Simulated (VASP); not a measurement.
# AgI: band edges, masses and strain, part 4 of 6

Wanted: where the band edges of AgI lie, how heavy the carriers are and how strain moves the gap. The start is a computed cell from the Materials Project.

VASP 6.6.1, plane waves and PAW; the level of theory is named at each step.

So far, least gap on mesh and path (eV): step 3 (bands on a dense mesh, LDA) 0.539; step 5 (bands with spin-orbit coupling, LDA, spin-orbit coupling) 0.288.

## Step 8: Bands on the mesh of the strain series

Level of this step: LDA; plane waves and PAW (Ag, I) (VASP).

The unstrained gap is taken on the mesh of the strained cells, so that mesh errors cancel.

File INCAR:

```
SYSTEM = AgI
PREC = Accurate
ENCUT = 400
EDIFF = 1E-06
NELM = 100
ISMEAR = 0
SIGMA = 0.02
LREAL = .FALSE.
ALGO = Normal
GGA = CA
NBANDS = 21
LASPH = .TRUE.
LORBIT = 11
LWAVE = .FALSE.
LCHARG = .FALSE.
KPAR = 4
ISIF = 2
```

File POSCAR:

```
AgI
1.0
    0.0000000000      3.0845000000      3.0845000000
    3.0845000000      0.0000000000      3.0845000000
    3.0845000000      3.0845000000      0.0000000000
Ag I
1 1
Direct
    0.0000000000      0.0000000000      0.0000000000
    0.5000000000      0.5000000000      0.5000000000
```

File KPOINTS:

```
Automatic mesh
0
Gamma
8 8 8
0 0 0
```

File KPOINTS_OPT:

```
Line mode
16
Line-mode
Reciprocal
  0.00000000   0.00000000   0.00000000 GAMMA
  0.50000000   0.00000000   0.50000000 X

  0.50000000   0.00000000   0.50000000 X
  0.50000000   0.25000000   0.75000000 W

  0.50000000   0.25000000   0.75000000 W
  0.37500000   0.37500000   0.75000000 K

  0.37500000   0.37500000   0.75000000 K
  0.00000000   0.00000000   0.00000000 GAMMA

  0.00000000   0.00000000   0.00000000 GAMMA
  0.50000000   0.50000000   0.50000000 L

  0.50000000   0.50000000   0.50000000 L
  0.62500000   0.25000000   0.62500000 U

  0.62500000   0.25000000   0.62500000 U
  0.50000000   0.25000000   0.75000000 W

  0.50000000   0.25000000   0.75000000 W
  0.50000000   0.50000000   0.50000000 L

  0.50000000   0.50000000   0.50000000 L
  0.37500000   0.37500000   0.75000000 K

  0.62500000   0.25000000   0.62500000 U
  0.50000000   0.00000000   0.50000000 X
```

PAW data sets: Ag and I (LDA family, release 64).

Launch:

```console
$ mpirun -np 4 vasp_std
```

The program printed:

```text
[... set-up lines as in an earlier step ...]
 entering main loop
       N       E                     dE             d eps       ncg     rms          rms(c)
DAV:   1     0.803514020002E+02    0.80351E+02   -0.63885E+03  1242   0.586E+02
DAV:   2    -0.287840636069E+01   -0.83230E+02   -0.76923E+02  1424   0.152E+02
DAV:   3    -0.597201449483E+01   -0.30936E+01   -0.30766E+01  1454   0.290E+01
DAV:   4    -0.601225657391E+01   -0.40242E-01   -0.40237E-01  1476   0.336E+00
DAV:   5    -0.601285410927E+01   -0.59754E-03   -0.59753E-03  1513   0.345E-01    0.499E+00
DAV:   6    -0.591829474802E+01    0.94559E-01   -0.16114E-01  1348   0.522E+00    0.358E+00
DAV:   7    -0.591417703804E+01    0.41177E-02   -0.19864E-02  1433   0.691E-01    0.158E+00
DAV:   8    -0.591265575818E+01    0.15213E-02   -0.16507E-03  1406   0.281E-01    0.198E-01
DAV:   9    -0.591260195449E+01    0.53804E-04   -0.80996E-05  1647   0.102E-01    0.398E-02
DAV:  10    -0.591260339683E+01   -0.14423E-05   -0.11137E-05  1393   0.257E-02    0.110E-02
DAV:  11    -0.591260380088E+01   -0.40405E-06   -0.14600E-06  1400   0.669E-03
   1 F= -.59126038E+01 E0= -.59126038E+01  d E =-.116342E-18
 Start KPOINTS_OPT (optional k-point list driver)
k-point batch [1-29\160]
       N       E                     dE             ncg
DAV:   1     0.266876551735E+04   -0.88090E+04     1258
DAV:   2     0.315099568755E+03   -0.23537E+04     1391
DAV:   3     0.234754532633E+03   -0.80345E+02     1444
DAV:   4     0.233700974348E+03   -0.10536E+01     1602
DAV:   5     0.233686993461E+03   -0.13981E-01     1510
DAV:   6     0.233686600916E+03   -0.39254E-03     1513
DAV:   7     0.233686588917E+03   -0.11999E-04     1398
DAV:   8     0.233686588585E+03   -0.33230E-06     1000
[...]
k-point batch [146-160\160]
       N       E                     dE             ncg
DAV:   1     0.825906688379E+04   -0.65383E+04      654
DAV:   2     0.705564279179E+04   -0.12034E+04      713
DAV:   3     0.701427477788E+04   -0.41368E+02      776
DAV:   4     0.701371474353E+04   -0.56003E+00      840
DAV:   5     0.701370860289E+04   -0.61406E-02      815
DAV:   6     0.701370842938E+04   -0.17351E-03      790
DAV:   7     0.701370842362E+04   -0.57631E-05      752
DAV:   8     0.701370842344E+04   -0.17664E-06      516
```

The job ended after 10 s (4 MPI ranks of Intel Xeon 6975P-C (Granite Rapids), shared host; peak memory 0.62 GiB).

From OUTCAR (step 8):

```text
   k-points           NKPTS =     29   k-points in BZ     NKDIM =     29   number of bands    NBANDS=     21

   NELECT =      18.0000    total number of electrons

 E-fermi :   4.4372

 k-point     1 :       0.0000    0.0000    0.0000
  band No.  band energies     occupation
    ...
      5       1.2005      2.00000
      6       1.2005      2.00000
      7       3.0453      2.00000
      8       3.0453      2.00000
      9       3.0453      2.00000
     10       5.0698      0.00000
     11      12.4441      0.00000
     12      12.4441      0.00000
     13      12.4441      0.00000
     14      13.4723      0.00000
    ...

  Total       -1.9479965     -1.9479965     -1.9479965      0.0000000     -0.0000000      0.0000000
  in kB      -53.1758491    -53.1758491    -53.1758491      0.0000000     -0.0000000      0.0000000
  external PRESSURE =     -53.1758491 kB  Pullay stress =       0.0000000 kB

  FREE ENERGIE OF THE ION-ELECTRON SYSTEM (eV)
  ---------------------------------------------------
  free  energy   TOTEN  =        -5.9126038009 eV

  energy  without entropy=       -5.9126038009  energy(sigma->0) =       -5.91260380

[... 8 parts as in an earlier step ...]

[... 9 further parts left out ...]
```

Numbers from this step:

```yaml
scf_cycles: 11
bands: 21
irreducible_k_points: 29
free_energy_toten: -5.913 eV
fermi_energy: 4.437 eV
pressure: -5.318 GPa
least_gap_on_mesh_and_path: 0.5389 eV
least_direct_gap_on_mesh_and_path: 2.024 eV
valence_top_at_k: 0.5, 0.5, 0.5
```

Electronic bands along the path, in eV, zero at the valence-band top; v1 is the highest filled band, c1 the lowest empty one:

```tsv
point	v4	v3	v2	v1	c1	c2	c3	c4
Γ	-3.12	-1.27	-1.27	-1.27	0.75	8.12	8.12	8.12
0.53 of the way	-3.10	-1.87	-1.67	-1.67	2.48	6.01	6.16	8.10
X	-2.84	-2.69	-2.33	-2.33	0.54	5.56	9.01	9.63
0.47 of the way	-2.77	-2.74	-2.36	-2.04	1.41	5.85	7.90	8.34
W	-2.78	-2.51	-2.51	-1.93	2.94	5.80	6.89	6.89
0.47 of the way	-2.86	-2.57	-2.40	-1.65	2.50	5.97	6.83	7.47
K	-2.87	-2.58	-2.38	-1.25	1.96	5.94	7.71	7.82
0.47 of the way	-2.96	-2.36	-1.71	-0.08	3.93	4.78	5.97	6.35
Γ	-3.12	-1.27	-1.27	-1.27	0.75	8.12	8.12	8.12
0.53 of the way	-3.01	-2.57	-0.52	-0.52	2.96	5.84	6.37	6.37
L	-2.92	-2.59	0.00	0.00	3.25	5.27	5.27	5.66
0.53 of the way	-2.91	-2.61	-1.27	-0.51	3.17	4.88	6.24	7.27
U	-2.87	-2.58	-2.38	-1.25	1.96	5.94	7.71	7.82
0.47 of the way	-2.86	-2.57	-2.39	-1.58	2.40	5.98	6.93	7.55
W	-2.78	-2.51	-2.51	-1.93	2.94	5.80	6.89	6.89
0.47 of the way	-2.91	-2.61	-1.46	-0.82	3.36	4.67	6.67	7.21
L	-2.92	-2.59	0.00	0.00	3.25	5.27	5.27	5.66
0.53 of the way	-2.91	-2.61	-1.27	-0.51	3.17	4.88	6.24	7.27
K	-2.87	-2.58	-2.38	-1.25	1.96	5.94	7.71	7.82
jump to U	-2.87	-2.58	-2.38	-1.25	1.96	5.94	7.71	7.82
0.47 of the way	-2.85	-2.76	-2.36	-1.89	1.07	5.73	8.57	8.86
X	-2.84	-2.69	-2.33	-2.33	0.54	5.56	9.01	9.63
```

Of the projections kept (Ag, I), the largest for each band there; the rest of the weight can lie on other orbitals:

```tsv
point	v4	v3	v2	v1	c1	c2	c3	c4
Γ	Ag 1.00	I 0.96	I 0.96	I 0.96	Ag 0.64	I 0.63	I 0.63	I 0.63
X	Ag 1.00	Ag 0.97	I 0.92	I 0.92	Ag 0.87	Ag 0.57	I 0.78	Ag 0.59
W	Ag 0.97	Ag 0.75	Ag 0.75	Ag 0.77	Ag 0.57	Ag 0.70	I 0.77	I 0.77
K	Ag 1.00	Ag 0.87	Ag 0.85	I 0.53	Ag 0.71	I 0.64	Ag 0.56	I 0.81
Γ	Ag 1.00	I 0.96	I 0.96	I 0.96	Ag 0.64	I 0.63	I 0.63	I 0.63
L	Ag 1.00	Ag 0.94	I 0.57	I 0.57	Ag 0.51	Ag 0.67	Ag 0.67	Ag 0.61
```

The value for the least gap on mesh and path stays at 0.539 eV, as in step 3 (changed since: k-mesh 8×8×8 and points per path segment 16).

## Step 9: Strained cell, atoms relaxed, strain hydrostatic -0.5 %

Strain can move atoms inside the cell where symmetry leaves them free, so a relaxation comes before the gap is read.

Changes to INCAR since step 8:

```diff
@@ -10,3 +10,3 @@
 GGA = CA
-NBANDS = 21
+NBANDS = 15
 LASPH = .TRUE.
@@ -16,2 +16,5 @@
 KPAR = 4
+IBRION = 2
+NSW = 30
 ISIF = 2
+EDIFFG = -0.003
```

File POSCAR:

```
AgI
1.0
    0.0000000000      3.0690775000      3.0690775000
    3.0690775000      0.0000000000      3.0690775000
    3.0690775000      3.0690775000      0.0000000000
Ag I
1 1
Direct
    0.0000000000      0.0000000000      0.0000000000
    0.5000000000      0.5000000000      0.5000000000
```

KPOINTS is that of step 8.

Launch:

```console
$ mpirun -np 4 vasp_std
```

The program printed:

```text
[... set-up lines as in an earlier step ...]
 entering main loop
       N       E                     dE             d eps       ncg     rms          rms(c)
DAV:   1     0.752775017603E+02    0.75278E+02   -0.68931E+03   910   0.825E+02
DAV:   2    -0.344136365290E+01   -0.78719E+02   -0.73543E+02  1010   0.182E+02
DAV:   3    -0.600716980285E+01   -0.25658E+01   -0.25595E+01  1052   0.347E+01
DAV:   4    -0.604078564345E+01   -0.33616E-01   -0.33614E-01  1316   0.396E+00
DAV:   5    -0.604097197296E+01   -0.18633E-03   -0.18633E-03  1122   0.212E-01    0.522E+00
DAV:   6    -0.594476121472E+01    0.96211E-01   -0.27319E-01  1003   0.737E+00    0.380E+00
DAV:   7    -0.594133072094E+01    0.34305E-02   -0.30933E-02   968   0.116E+00    0.158E+00
DAV:   8    -0.593991520247E+01    0.14155E-02   -0.18698E-03  1122   0.419E-01    0.272E-01
DAV:   9    -0.593982644094E+01    0.88762E-04   -0.20000E-04  1052   0.182E-01    0.404E-02
DAV:  10    -0.593982862404E+01   -0.21831E-05   -0.13507E-05  1066   0.384E-02    0.158E-02
DAV:  11    -0.593982985178E+01   -0.12277E-05   -0.30576E-06  1024   0.103E-02    0.665E-03
DAV:  12    -0.593982969819E+01    0.15358E-06   -0.33856E-07   617   0.432E-03
   1 F= -.59398297E+01 E0= -.59398297E+01  d E =-.593983E+01
 curvature:   0.00 expect dE= 0.000E+00 dE for cont linesearch  0.000E+00
 trial: gam= 0.00000 g(F)=  0.937E-61 g(S)=  0.000E+00 ort = 0.000E+00 (trialstep = 0.100E+01)
 search vector abs. value=  0.100E-09
 reached required accuracy - stopping structural energy minimisation
```

Run time: 2.8 s. Hardware: 4 MPI ranks; peak memory 0.53 GiB; 8.8 s of CPU time.

From OUTCAR (step 9):

```text
   ENCUT  =  400.0 eV  29.40 Ry    5.42 a.u.   7.08  7.08  7.08*2*pi/ulx,y,z

   NELECT =      18.0000    total number of electrons

 E-fermi :   4.6486

 k-point     1 :       0.0000    0.0000    0.0000
  band No.  band energies     occupation
    ...
      5       1.3319      2.00000
      6       1.3319      2.00000
      7       3.2005      2.00000
      8       3.2005      2.00000
      9       3.2005      2.00000
     10       5.2792      0.00000
     11      12.6306      0.00000
     12      12.6306      0.00000
     13      12.6306      0.00000
     14      13.6241      0.00000
    ...

  Total       -1.7802600     -1.7802600     -1.7802600     -0.0000000      0.0000000      0.0000000
  in kB      -49.3333338    -49.3333338    -49.3333338     -0.0000000      0.0000000      0.0000000
  external PRESSURE =     -49.3333338 kB  Pullay stress =       0.0000000 kB

 POSITION                                       TOTAL-FORCE (eV/Angst)
 -----------------------------------------------------------------------------------
      0.00000      0.00000      0.00000         0.000000      0.000000      0.000000
      3.06908      3.06908      3.06908        -0.000000     -0.000000     -0.000000
 -----------------------------------------------------------------------------------
    total drift:                                0.000000      0.000000      0.000000

  FREE ENERGIE OF THE ION-ELECTRON SYSTEM (eV)
  ---------------------------------------------------
  free  energy   TOTEN  =        -5.9398296982 eV

  energy  without entropy=       -5.9398296982  energy(sigma->0) =       -5.93982970

[... 5 parts as in an earlier step ...]

[... 12 further parts left out ...]
```

The forces vanish from the start, and no atom moves.

This step gave:

- SCF cycles: 12
- bands: 15
- free energy (TOTEN): -5.940 eV
- Fermi energy: 4.649 eV
- pressure: -4.933 GPa
- valence top at k: 0.5, 0, 0
- gap on the k-mesh: 0.5011 eV
- least direct gap on the k-mesh: 2.079 eV

## Step 10: Bands of the strained cell, strain hydrostatic -0.5 %

The gap is read at the strained, relaxed geometry.

Changes to INCAR since step 9:

```diff
@@ -10,3 +10,3 @@
 GGA = CA
-NBANDS = 15
+NBANDS = 21
 LASPH = .TRUE.
@@ -16,5 +16,2 @@
 KPAR = 4
-IBRION = 2
-NSW = 30
 ISIF = 2
-EDIFFG = -0.003
```

POSCAR is that of step 9.

KPOINTS is that of step 9.

KPOINTS_OPT is that of step 8.

Launch:

```console
$ mpirun -np 4 vasp_std
```

The program printed:

```text
[... set-up lines as in an earlier step ...]
 entering main loop
       N       E                     dE             d eps       ncg     rms          rms(c)
DAV:   1     0.816084833374E+02    0.81608E+02   -0.65154E+03  1258   0.596E+02
DAV:   2    -0.285871275502E+01   -0.84467E+02   -0.78164E+02  1442   0.153E+02
DAV:   3    -0.600105020046E+01   -0.31423E+01   -0.31233E+01  1444   0.296E+01
DAV:   4    -0.604023015400E+01   -0.39180E-01   -0.39173E-01  1499   0.338E+00
DAV:   5    -0.604095440848E+01   -0.72425E-03   -0.72425E-03  1459   0.409E-01    0.520E+00
DAV:   6    -0.594545272079E+01    0.95502E-01   -0.16463E-01  1373   0.527E+00    0.371E+00
DAV:   7    -0.594137637447E+01    0.40763E-02   -0.20020E-02  1423   0.693E-01    0.163E+00
DAV:   8    -0.593987878278E+01    0.14976E-02   -0.15796E-03  1426   0.275E-01    0.194E-01
DAV:   9    -0.593982814507E+01    0.50638E-04   -0.79745E-05  1632   0.101E-01    0.395E-02
DAV:  10    -0.593982936544E+01   -0.12204E-05   -0.10172E-05  1378   0.249E-02    0.107E-02
DAV:  11    -0.593982974777E+01   -0.38232E-06   -0.14209E-06  1362   0.655E-03
   1 F= -.59398297E+01 E0= -.59398297E+01  d E =-.815208E-44
 Start KPOINTS_OPT (optional k-point list driver)
k-point batch [1-29\160]
       N       E                     dE             ncg
DAV:   1     0.275344219803E+04   -0.94390E+04     1258
DAV:   2     0.387161063551E+03   -0.23663E+04     1401
DAV:   3     0.303314502657E+03   -0.83847E+02     1490
DAV:   4     0.302300386385E+03   -0.10141E+01     1507
DAV:   5     0.302284630580E+03   -0.15756E-01     1579
DAV:   6     0.302284187234E+03   -0.44335E-03     1433
DAV:   7     0.302284174257E+03   -0.12977E-04     1489
DAV:   8     0.302284173913E+03   -0.34424E-06      989
[...]
k-point batch [146-160\160]
       N       E                     dE             ncg
DAV:   1     0.855304709994E+04   -0.66535E+04      654
DAV:   2     0.735006942660E+04   -0.12030E+04      710
DAV:   3     0.730928346685E+04   -0.40786E+02      799
DAV:   4     0.730874397128E+04   -0.53950E+00      780
DAV:   5     0.730873330406E+04   -0.10667E-01      830
DAV:   6     0.730873299195E+04   -0.31211E-03      760
DAV:   7     0.730873298211E+04   -0.98399E-05      791
DAV:   8     0.730873298185E+04   -0.26407E-06      519
```

Elapsed: 11 s, on 4 MPI ranks; peak memory 0.62 GiB; 41 s of CPU time.

OUTCAR, selected parts (step 10):

```text
   NELECT =      18.0000    total number of electrons

 E-fermi :   4.7068

 k-point     1 :       0.0000    0.0000    0.0000
  band No.  band energies     occupation
    ...
      5       1.3319      2.00000
      6       1.3319      2.00000
      7       3.2002      2.00000
      8       3.2002      2.00000
      9       3.2002      2.00000
     10       5.2791      0.00000
     11      12.6305      0.00000
     12      12.6305      0.00000
     13      12.6305      0.00000
     14      13.6241      0.00000
    ...

  Total       -1.7765837     -1.7765837     -1.7765837      0.0000000      0.0000000      0.0000000
  in kB      -49.2314589    -49.2314589    -49.2314589      0.0000000      0.0000000      0.0000000
  external PRESSURE =     -49.2314589 kB  Pullay stress =       0.0000000 kB

 POSITION                                       TOTAL-FORCE (eV/Angst)
 -----------------------------------------------------------------------------------
      0.00000      0.00000      0.00000         0.000000     -0.000000      0.000000
      3.06908      3.06908      3.06908        -0.000000      0.000000     -0.000000
 -----------------------------------------------------------------------------------
    total drift:                                0.000000      0.000000      0.000000

  FREE ENERGIE OF THE ION-ELECTRON SYSTEM (eV)
  ---------------------------------------------------
  free  energy   TOTEN  =        -5.9398297478 eV

  energy  without entropy=       -5.9398297478  energy(sigma->0) =       -5.93982975

[... 8 parts as in an earlier step ...]

[... 9 further parts left out ...]
```

This step gave:

* SCF cycles: 11
* bands: 21
* Fermi energy: 4.707 eV
* pressure: -4.923 GPa
* least gap on mesh and path: 0.5011 eV
* least direct gap on mesh and path: 2.079 eV
* valence top at k: 0.5, 0.5, 0.5

Electronic bands along the path, in eV, zero at the valence-band top; v1 is the highest filled band, c1 the lowest empty one:

```tsv
point	v4	v3	v2	v1	c1	c2	c3	c4
Γ	-3.18	-1.31	-1.31	-1.31	0.76	8.12	8.12	8.12
0.53 of the way	-3.16	-1.90	-1.71	-1.71	2.48	6.04	6.13	8.12
X	-2.89	-2.73	-2.40	-2.40	0.50	5.52	9.08	9.69
0.53 of the way	-2.82	-2.77	-2.43	-2.06	1.62	5.92	7.57	8.20
W	-2.82	-2.57	-2.57	-1.98	2.96	5.80	6.89	6.89
0.47 of the way	-2.91	-2.62	-2.45	-1.69	2.50	5.97	6.83	7.49
K	-2.93	-2.63	-2.43	-1.29	1.94	5.94	7.73	7.85
0.47 of the way	-3.01	-2.41	-1.75	-0.08	3.97	4.77	5.95	6.34
Γ	-3.18	-1.31	-1.31	-1.31	0.76	8.12	8.12	8.12
0.53 of the way	-3.07	-2.62	-0.54	-0.54	2.98	5.85	6.36	6.36
L	-2.97	-2.64	0.00	0.00	3.21	5.24	5.24	5.74
0.53 of the way	-2.96	-2.66	-1.31	-0.53	3.15	4.89	6.23	7.30
U	-2.93	-2.63	-2.43	-1.29	1.94	5.94	7.73	7.85
0.53 of the way	-2.91	-2.62	-2.45	-1.69	2.50	5.97	6.83	7.49
W	-2.82	-2.57	-2.57	-1.98	2.96	5.80	6.89	6.89
0.47 of the way	-2.96	-2.66	-1.49	-0.85	3.37	4.65	6.67	7.24
L	-2.97	-2.64	0.00	0.00	3.21	5.24	5.24	5.74
0.47 of the way	-2.97	-2.66	-1.08	-0.42	3.36	4.63	6.02	7.24
K	-2.93	-2.63	-2.43	-1.29	1.94	5.94	7.73	7.85
jump to U	-2.93	-2.63	-2.43	-1.29	1.94	5.94	7.73	7.85
0.53 of the way	-2.90	-2.83	-2.41	-2.03	0.93	5.66	8.72	9.06
X	-2.89	-2.73	-2.40	-2.40	0.50	5.52	9.08	9.69
```

Of the projections kept (Ag, I), the largest for each band there; the rest of the weight can lie on other orbitals:

```tsv
point	v4	v3	v2	v1	c1	c2	c3	c4
Γ	Ag 1.00	I 0.96	I 0.96	I 0.96	Ag 0.64	I 0.62	I 0.62	I 0.62
X	Ag 1.00	Ag 0.97	I 0.91	I 0.91	Ag 0.87	Ag 0.58	I 0.78	Ag 0.59
W	Ag 0.97	Ag 0.76	Ag 0.76	Ag 0.77	Ag 0.56	Ag 0.70	I 0.77	I 0.77
K	Ag 1.00	Ag 0.88	Ag 0.85	I 0.52	Ag 0.71	I 0.64	Ag 0.56	I 0.82
Γ	Ag 1.00	I 0.96	I 0.96	I 0.96	Ag 0.64	I 0.62	I 0.62	I 0.62
L	Ag 1.00	Ag 0.94	I 0.57	I 0.57	Ag 0.50	Ag 0.66	Ag 0.66	Ag 0.61
```

Between step 8 and this run (strain hydrostatic -0.5 %) the value for the least gap on mesh and path moves from 0.539 eV to 0.501 eV.

## Step 11: Strained cell, atoms relaxed, strain hydrostatic 0.5 %

Changes to INCAR since step 10:

```diff
@@ -10,3 +10,3 @@
 GGA = CA
-NBANDS = 21
+NBANDS = 15
 LASPH = .TRUE.
@@ -16,2 +16,5 @@
 KPAR = 4
+IBRION = 2
+NSW = 30
 ISIF = 2
+EDIFFG = -0.003
```

File POSCAR:

```
AgI
1.0
    0.0000000000      3.0999225000      3.0999225000
    3.0999225000      0.0000000000      3.0999225000
    3.0999225000      3.0999225000      0.0000000000
Ag I
1 1
Direct
    0.0000000000      0.0000000000      0.0000000000
    0.5000000000      0.5000000000      0.5000000000
```

KPOINTS is that of step 10.

Launch:

```console
$ mpirun -np 4 vasp_std
```

The program printed:

```text
[... set-up lines as in an earlier step ...]
 entering main loop
       N       E                     dE             d eps       ncg     rms          rms(c)
DAV:   1     0.728456707925E+02    0.72846E+02   -0.68409E+03   926   0.825E+02
DAV:   2    -0.350650507728E+01   -0.76352E+02   -0.71886E+02  1080   0.180E+02
DAV:   3    -0.594972317770E+01   -0.24432E+01   -0.24390E+01  1031   0.334E+01
DAV:   4    -0.598235438312E+01   -0.32631E-01   -0.32630E-01  1315   0.379E+00
[...]
DAV:  10    -0.588300523612E+01   -0.26724E-05   -0.16079E-05  1066   0.419E-02    0.167E-02
DAV:  11    -0.588300656842E+01   -0.13323E-05   -0.32934E-06  1045   0.105E-02    0.644E-03
DAV:  12    -0.588300641002E+01    0.15840E-06   -0.36443E-07   610   0.445E-03
   1 F= -.58830064E+01 E0= -.58830064E+01  d E =-.588301E+01
[...]
reached required accuracy - stopping structural energy minimisation
```

Wall time 3.6 s (4 MPI ranks); peak memory 0.57 GiB; 12 s of CPU time.

Parts of OUTCAR (step 11):

```text
  Total       -2.1129359     -2.1129359     -2.1129359      0.0000000      0.0000000      0.0000000
  in kB      -56.8217241    -56.8217241    -56.8217241      0.0000000      0.0000000      0.0000000
  external PRESSURE =     -56.8217241 kB  Pullay stress =       0.0000000 kB

 POSITION                                       TOTAL-FORCE (eV/Angst)
 -----------------------------------------------------------------------------------
      0.00000      0.00000      0.00000         0.000000      0.000000      0.000000
      3.09992      3.09992      3.09992        -0.000000     -0.000000     -0.000000
 -----------------------------------------------------------------------------------
    total drift:                               -0.000000      0.000000      0.000000

  FREE ENERGIE OF THE ION-ELECTRON SYSTEM (eV)
  ---------------------------------------------------
  free  energy   TOTEN  =        -5.8830064100 eV

  energy  without entropy=       -5.8830064100  energy(sigma->0) =       -5.88300641

[... 2 parts as in an earlier step ...]

[... 2 further parts left out ...]
[key lines of the parts left out:]
E-fermi :   4.2373
```

The forces vanish from the start, and no atom moves.

(Continued in part 5 of 6.)

[Lines on the potential files, build, host, timing and source positions are cut from VASP's logs without a mark.]

[Logs are printed without paths, hosts, clocks, repeated set-up lines and the standing remarks that a program may print on its own settings, such as how far it seeks lower states.]

[Hosts, paths, dates, database ids (printed as entryN), source tags and the programs' standing remarks are cut or masked in the printed files.]

[In band tables of VASP the shares of atoms and orbitals are scaled to a sum of 1 inside the atoms' spheres.]
